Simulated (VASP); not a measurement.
## CsMg3 under changes of volume

One of the cells (39.555 Å³/atom); the others are scaled copies at fixed shape and fractional positions:

```
CELL_PARAMETERS angstrom
3.77746 0.00000 0.00000
0.00000 4.93321 0.00000
0.00000 0.00000 8.49038
ATOMIC_POSITIONS crystal
Cs 0.50000 0.00000 0.13759
Mg 0.50000 0.50000 0.74904
Mg 0.00000 0.50000 0.44918
Mg 0.00000 0.00000 0.66419
```

The cell comes from a database or a generator and needn't be the stable form of this composition.

| Item | Value |
| --- | --- |
| Program | VASP 6.6.1 |
| Functional | PBE |
| Potentials or basis | VASP PAW PBE potentials, release 64 (Cs_sv, Mg) |
| Cutoff | 520 eV |
| k mesh | 7 × 6 × 3 |
| Occupations | fermi-dirac, width 0.05 eV |
| Spin | no spin polarisation |

```csv
volume (Å³/atom),energy over the lowest point (meV/atom),pressure (GPa),largest force (eV/Å)
36.452,?,?,?
37.228,2.32,0.6,0.090
38.003,0.16,0.3,0.082
39.555,0.00,-0.2,0.090
40.330,1.74,-0.5,0.117
41.106,4.55,-0.7,0.142
```

Task: What does the run at 36.452 Å³/atom give?

Result: Energy over the lowest point 6.08 meV/atom; pressure 0.9 GPa; largest force 0.125 eV/Å.

Worked out: A Birch-Murnaghan fit of order 3 (a polynomial in V^(-2/3)) to the other rows has its minimum at 38.81 Å³/atom with B0 = V·E''(V) = 13.3 GPa and B' = 4.0 at fixed shape and positions, which overstates the stiffness. It gives 6.07 meV/atom at 36.452 Å³/atom, against the run's 6.08, and -dE/dV = 0.9 GPa, against 0.9.

Energies are extrapolated to zero smearing.

Cost: 6 timed runs behind this (PBE equation of state; inputs of 4 atoms) took 1.9 to 2.9 min of wall time each (median 2.1 min), on one MPI rank of Intel Xeon Platinum 8175M (Skylake/Cascade Lake). Launch command: `mpirun -np 1 vasp_std > vasp.out`. The hosts were shared with other jobs.
